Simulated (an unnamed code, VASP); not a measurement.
# TiO (P-62m) in two plane-wave programs, part 2 of 2

Aim: how closely do two programs agree when they are given the same cell, functional and k mesh? The cell is taken from a series of runs on this material, whose earlier steps may have relaxed, scaled, displaced or heated it; both programs get it as it stands.

VASP 6.6.1 and the unnamed code.

So far: Starting point; the unnamed code: relaxation of cell and atoms, r2SCAN.

## (3) VASP: relaxation of cell and atoms, r2SCAN

Level of this step: r2SCAN, no spin polarisation; plane waves and PAW (Ti_sv, O) (VASP).

The same cell, functional, mesh and smearing now go to VASP, with its own data sets.

Lines of VASP's logs that name or quote its potential files are left out.

INCAR

```
SYSTEM = TiO
PREC = Accurate
ENCUT = 660
EDIFF = 1E-07
NELM = 120
ISMEAR = -1
SIGMA = 0.05
LREAL = .FALSE.
ALGO = Normal
METAGGA = R2SCAN
LASPH = .TRUE.
NBANDS = 33
LORBIT = 11
LWAVE = .FALSE.
LCHARG = .FALSE.
ISIF = 3
IBRION = 2
NSW = 80
EDIFFG = -0.005
GGA_COMPAT = .FALSE.
NELMIN = 4
LMIXTAU = .TRUE.
KPAR = 2
```

POSCAR

```
TiO
1.0
    4.9890880000      0.0000000000      0.0000000000
   -2.4945440000      4.3206770000      0.0000000000
    0.0000000000      0.0000000000      2.8733130000
Ti O
3 3
Direct
    0.6666667052      0.3333334105      0.5000001740
    0.3333332948      0.6666665895      0.5000001740
    0.0000000000      0.0000000000      0.0000000000
    0.6055592200      0.6055592677      0.0000000000
    0.3944408277      0.0000000000      0.0000000000
    0.9999999523      0.3944407323      0.0000000000
```

KPOINTS

```
Automatic mesh
0
Gamma
9 9 13
0 0 0
```

Potentials, in the order of the species: Ti_sv and O (PBE family, release 64).

Command:

```console
mpirun -np 2 vasp_std
```

Numbers of over 12 decimals in the logs are rounded to 6 here.

Output:

```text
[banner, memory and clock lines left out]
running    2 mpi-ranks, on    1 nodes
 distrk:  each k-point on    1 cores,    2 groups
 distr:  one band on    1 cores,    1 groups

 POSCAR found type information on POSCAR TiO
 POSCAR found :  2 types and       6 ions
|                                                                             |
|               ----> ADVICE to this user running VASP <----                  |
|                                                                             |
|     You enforced a specific xc type in the INCAR file but a different       |
|     [... a line on the potential file left out ...]
|     I HOPE YOU KNOW WHAT YOU ARE DOING!                                     |
|                                                                             |

 LDA part: xc-table for (None), standard interpolation
 POSCAR, INCAR and KPOINTS ok, starting setup
 FFT: planning ... GRIDC
 FFT: planning ... GRID_SOFT
 FFT: planning ... GRID
 WAVECAR not read
 entering main loop
       N       E                     dE             d eps       ncg     rms          rms(c)
DAV:   1     0.847247594210E+03    0.84725E+03   -0.32455E+04  5544   0.246E+03
DAV:   2     0.493331429061E+02   -0.79791E+03   -0.78144E+03  5589   0.684E+02
DAV:   3    -0.897589568194E+02   -0.13909E+03   -0.13686E+03  8731   0.242E+02
DAV:   4    -0.998792090300E+02   -0.10120E+02   -0.10005E+02  8409   0.633E+01
DAV:   5    -0.100387897002E+03   -0.50869E+00   -0.50847E+00  8359   0.122E+01    0.289E+01
DAV:   6    -0.751613349640E+02    0.25227E+02   -0.76539E+01  7881   0.896E+01    0.757E+00
DAV:   7    -0.731503390918E+02    0.20110E+01   -0.12609E+01  8891   0.219E+01    0.695E+00
DAV:   8    -0.732821452526E+02   -0.13181E+00   -0.52185E+00  8364   0.125E+01    0.419E+00
DAV:   9    -0.747073223944E+02   -0.14252E+01   -0.13663E+00  6534   0.106E+01    0.116E+00
DAV:  10    -0.731609060505E+02    0.15464E+01   -0.11512E+00  5778   0.976E+00    0.548E-01
DAV:  11    -0.736340358663E+02   -0.47313E+00   -0.20226E-01  7587   0.408E+00    0.389E-01
DAV:  12    -0.736255717290E+02    0.84641E-02   -0.10290E-02  6797   0.921E-01    0.282E-01
DAV:  13    -0.736687266136E+02   -0.43155E-01   -0.17510E-02  6132   0.127E+00    0.422E-02
DAV:  14    -0.736699578159E+02   -0.12312E-02   -0.47532E-03  7199   0.542E-01    0.365E-02
[...]
DAV:  25    -0.736701116147E+02    0.17688E-04   -0.33974E-05  7600   0.490E-02    0.469E-02
DAV:  26    -0.736701083752E+02    0.32395E-05   -0.44199E-06  8728   0.160E-02    0.355E-02
DAV:  27    -0.736701042696E+02    0.41057E-05   -0.58608E-06  6554   0.210E-02    0.188E-02
DAV:  28    -0.736701019454E+02    0.23242E-05   -0.48638E-06  7529   0.160E-02    0.624E-03
DAV:  29    -0.736701022202E+02   -0.27473E-06   -0.99654E-07  8710   0.579E-03    0.228E-03
DAV:  30    -0.736701021025E+02    0.11772E-06   -0.11748E-07  4247   0.253E-03    0.132E-03
DAV:  31    -0.736701022080E+02   -0.10559E-06   -0.69561E-08  3487   0.220E-03    0.724E-04
DAV:  32    -0.736701021571E+02    0.50991E-07   -0.24898E-08  3217   0.155E-03
   1 F= -.73670102E+02 E0= -.73668064E+02  d E =-.736701E+02
[...]
2 F= -.73670104E+02 E0= -.73668088E+02  d E =-.161270E-05
[...]
3 F= -.73670141E+02 E0= -.73668114E+02  d E =-.388947E-04
[...]
4 F= -.73670141E+02 E0= -.73668114E+02  d E =-.387529E-04
[...]
5 F= -.73670141E+02 E0= -.73668113E+02  d E =-.384046E-04
 curvature:  -0.16 expect dE=-0.154E-05 dE for cont linesearch -0.421E-10
 trial: gam= 0.06502 g(F)=  0.136E-07 g(S)=  0.949E-05 ort =-0.197E-06 (trialstep = 0.899E+00)
 search vector abs. value=  0.101E-04
 bond charge predicted
       N       E                     dE             d eps       ncg     rms          rms(c)
DAV:   1    -0.736701586722E+02   -0.18070E-04   -0.12662E-03  5617   0.370E-01    0.331E-02
DAV:   2    -0.736701506491E+02    0.80230E-05   -0.94478E-05  6763   0.726E-02    0.192E-02
DAV:   3    -0.736701500159E+02    0.63318E-06   -0.57584E-05  8790   0.575E-02    0.158E-02
DAV:   4    -0.736701465307E+02    0.34852E-05   -0.28418E-05  9058   0.359E-02    0.424E-03
DAV:   5    -0.736701456900E+02    0.84067E-06   -0.13989E-06  7408   0.938E-03    0.202E-03
DAV:   6    -0.736701454138E+02    0.27626E-06   -0.53165E-07  6027   0.685E-03    0.593E-04
DAV:   7    -0.736701452918E+02    0.12192E-06   -0.18252E-07  4162   0.407E-03    0.318E-04
DAV:   8    -0.736701452911E+02    0.77489E-09   -0.24264E-08  3401   0.144E-03
   6 F= -.73670145E+02 E0= -.73668127E+02  d E =-.472943E-05
 trial-energy change:   -0.000005  1 .order   -0.000004   -0.000009   -0.000000
 step:   0.9403(harm=  0.9403)  dis= 0.00000  next Energy=   -73.670145 (dE=-0.446E-05)
 reached required accuracy - stopping structural energy minimisation
```

OUTCAR, selected parts (step 3):

```text
ion  position               nearest neighbor table
   1  0.667  0.333  0.500-   6 2.10   4 2.10   5 2.10   6 2.10   4 2.10   5 2.10   2 2.88   2 2.88
                             2 2.88
   2  0.333  0.667  0.500-   4 2.10   6 2.10   5 2.10   4 2.10   6 2.10   5 2.10   1 2.88   1 2.88
                             1 2.88
   3  0.000  0.000  0.000-   4 1.97   6 1.97   5 1.97
   4  0.606  0.606  0.000-   3 1.97   2 2.10   1 2.10   2 2.10   1 2.10
   5  0.394  0.000  0.000-   3 1.97   1 2.10   2 2.10   1 2.10   2 2.10
   6  1.000  0.394  0.000-   3 1.97   1 2.10   2 2.10   1 2.10   2 2.10

  LATTYP: Found a hexagonal cell.
 ALAT       =     4.9890880000
 C/A-ratio  =     0.5759194867

 Subroutine GETGRP returns: Found 12 space group operations
 (whereof 12 operations were pure point group operations)

The static configuration has the point symmetry D_3h.

 Found     84 irreducible k-points:

   k-points           NKPTS =     84   k-points in BZ     NKDIM =     84   number of bands    NBANDS=     33

   dimension x,y,z NGX =    42 NGY =   42 NGZ =   24
   dimension x,y,z NGXF=    84 NGYF=   84 NGZF=   48

   ENCUT  =  660.0 eV  48.51 Ry    6.96 a.u.  10.45 10.45  6.02*2*pi/ulx,y,z

   NELECT =      54.0000    total number of electrons

 k-points in reciprocal lattice and weights: Automatic mesh
   0.00000000  0.00000000  0.00000000       0.001
   0.11111111  0.00000000  0.00000000       0.006
   0.22222222  0.00000000  0.00000000       0.006
   0.33333333  0.00000000  0.00000000       0.006
   0.44444444  0.00000000  0.00000000       0.006
   0.11111111  0.11111111  0.00000000       0.006
   0.22222222  0.11111111  0.00000000       0.011
   0.33333333  0.11111111  0.00000000       0.011
   0.44444444  0.11111111  0.00000000       0.006
[...]
0.33333333  0.22222222  0.46153846       0.023
   0.33333333  0.33333333  0.46153846       0.004

 average (electrostatic) potential at core
       1 -76.1141       2 -76.1141       3 -75.6149       4 -71.0284       5 -71.0283
       6 -71.0284

 E-fermi :  10.7736

 k-point     1 :       0.0000    0.0000    0.0000
  band No.  band energies     occupation
    ...
     24       4.8664      2.00000
     25       7.1076      2.00000
     26       9.8943      2.00000
     27       9.9368      2.00000
     28       9.9368      2.00000
     29      11.2732      0.00009
     30      11.2732      0.00009
     31      11.6535      0.00000
     32      11.6535      0.00000
     33      11.9616      0.00000

 k-point     2 :       0.1111    0.0000    0.0000
  band No.  band energies     occupation
    ...
     24       4.8202      2.00000
     25       7.1707      2.00000
     26       9.3558      2.00000
     27       9.8966      2.00000
     28      10.5470      1.97873
     29      11.3285      0.00003
     30      11.3585      0.00002
     31      11.4854      0.00000
     32      11.6902      0.00000
     33      12.1701      0.00000

 k-point     3 :       0.2222    0.0000    0.0000
  band No.  band energies     occupation
    ...
     23       4.6939      2.00000
     24       4.9152      2.00000
     25       7.3495      2.00000
     26       8.9513      2.00000
     27       9.7384      2.00000
     28      10.9900      0.02606
     29      11.4801      0.00000
     30      11.5190      0.00000
     31      11.6000      0.00000
     32      11.7840      0.00000
    ...

  Total       -0.0008229     -0.0008229      0.0011099      0.0000000      0.0000000      0.0000000
  in kB       -0.0213031     -0.0213031      0.0287316      0.0000000      0.0000000      0.0000000
  external PRESSURE =      -0.0046249 kB  Pullay stress =       0.0000000 kB

  energy-cutoff  :      660.00
  volume of cell :       61.89
      direct lattice vectors                 reciprocal lattice vectors
     4.986865441  0.000000000  0.000000000     0.200526766  0.115774181  0.000000000
    -2.493432721  4.318752207  0.000000000     0.000000000  0.231548362  0.000000000
     0.000000000 -0.000000000  2.873769057     0.000000000 -0.000000000  0.347975074

 POSITION                                       TOTAL-FORCE (eV/Angst)
 -----------------------------------------------------------------------------------
      2.49343      1.43958      1.43689         0.000000      0.000000      0.000000
      0.00000      2.87917      1.43689        -0.000000      0.000000      0.000000
      4.98687      0.00000      0.00000         0.000000      0.000000      0.000000
      1.50999      2.61537      0.00000        -0.000585     -0.001014      0.000000
      1.96689      0.00000      0.00000         0.001170      0.000000      0.000000
      4.00342      1.70338      0.00000        -0.000585      0.001014      0.000000
 -----------------------------------------------------------------------------------
    total drift:                               -0.000043     -0.000002     -0.001515

  FREE ENERGIE OF THE ION-ELECTRON SYSTEM (eV)
  ---------------------------------------------------
  free  energy   TOTEN  =       -73.6701452911 eV

  energy  without entropy=      -73.6661091128  energy(sigma->0) =      -73.66812720

 reached required accuracy - stopping structural energy minimisation

 total charge
# of ion       s       p       d       tot
------------------------------------------
    1        2.153   6.178   1.932  10.263
    2        2.153   6.178   1.932  10.263
    3        2.190   6.175   1.948  10.313
    4        1.563   3.560   0.000   5.123
    5        1.563   3.560   0.000   5.123
    6        1.563   3.560   0.000   5.123
--------------------------------------------------
tot         11.184  29.212   5.813  46.208

[... 3 further parts left out ...]
```

This run has no spin polarisation, so a moment on Ti, if there is one, isn't seen.

## (4) Side by side

Known differences besides the potentials themselves: VASP keeps PBE cores, the unnamed code makes them for the functional; the cutoff is 500 eV in the unnamed code and 660 eV in VASP; the unnamed code adds a Pulay correction to the stress that steers its cell, VASP none; in our runs with r2SCAN, forces from VASP's data set Ti_sv part from the unnamed code's all-electron ones, so neither program is the reference here. Total energies have different zeros and are not compared.

Compared:

```tsv
quantity	unnamed code	VASP	difference
volume (Å³)	61.54	61.89	-0.56 %
edge a after relaxation, in the typed setting (Å)	4.978	4.987	-0.18 %
edge c after relaxation, in the typed setting (Å)	2.868	2.874	-0.20 %
```

## (5) Outcome

| Item | Value |
| --- | --- |
| difference in volume (relaxation of cell and atoms, r2SCAN) | -0.56 % |

What this shows: The difference in volume is -0.56 % (relaxation of cell and atoms, r2SCAN), within the 1.2 % picked in this series as the mark of a large difference, as far as the stopping tolerances let one tell. How closely two codes agree says nothing of how well the functional describes the real material.

[Lines on the potential files, build, host, timing and source positions are cut from VASP's logs without a mark.]

[Logs are printed without paths, hosts, clocks, repeated set-up lines and the standing remarks that a program may print on its own settings, such as how far it seeks lower states.]

[Hosts, paths, dates, database ids (printed as entryN), source tags and the programs' standing remarks are cut or masked in the printed files.]

[VASP runs that did not converge can be left out without a line of their own.]
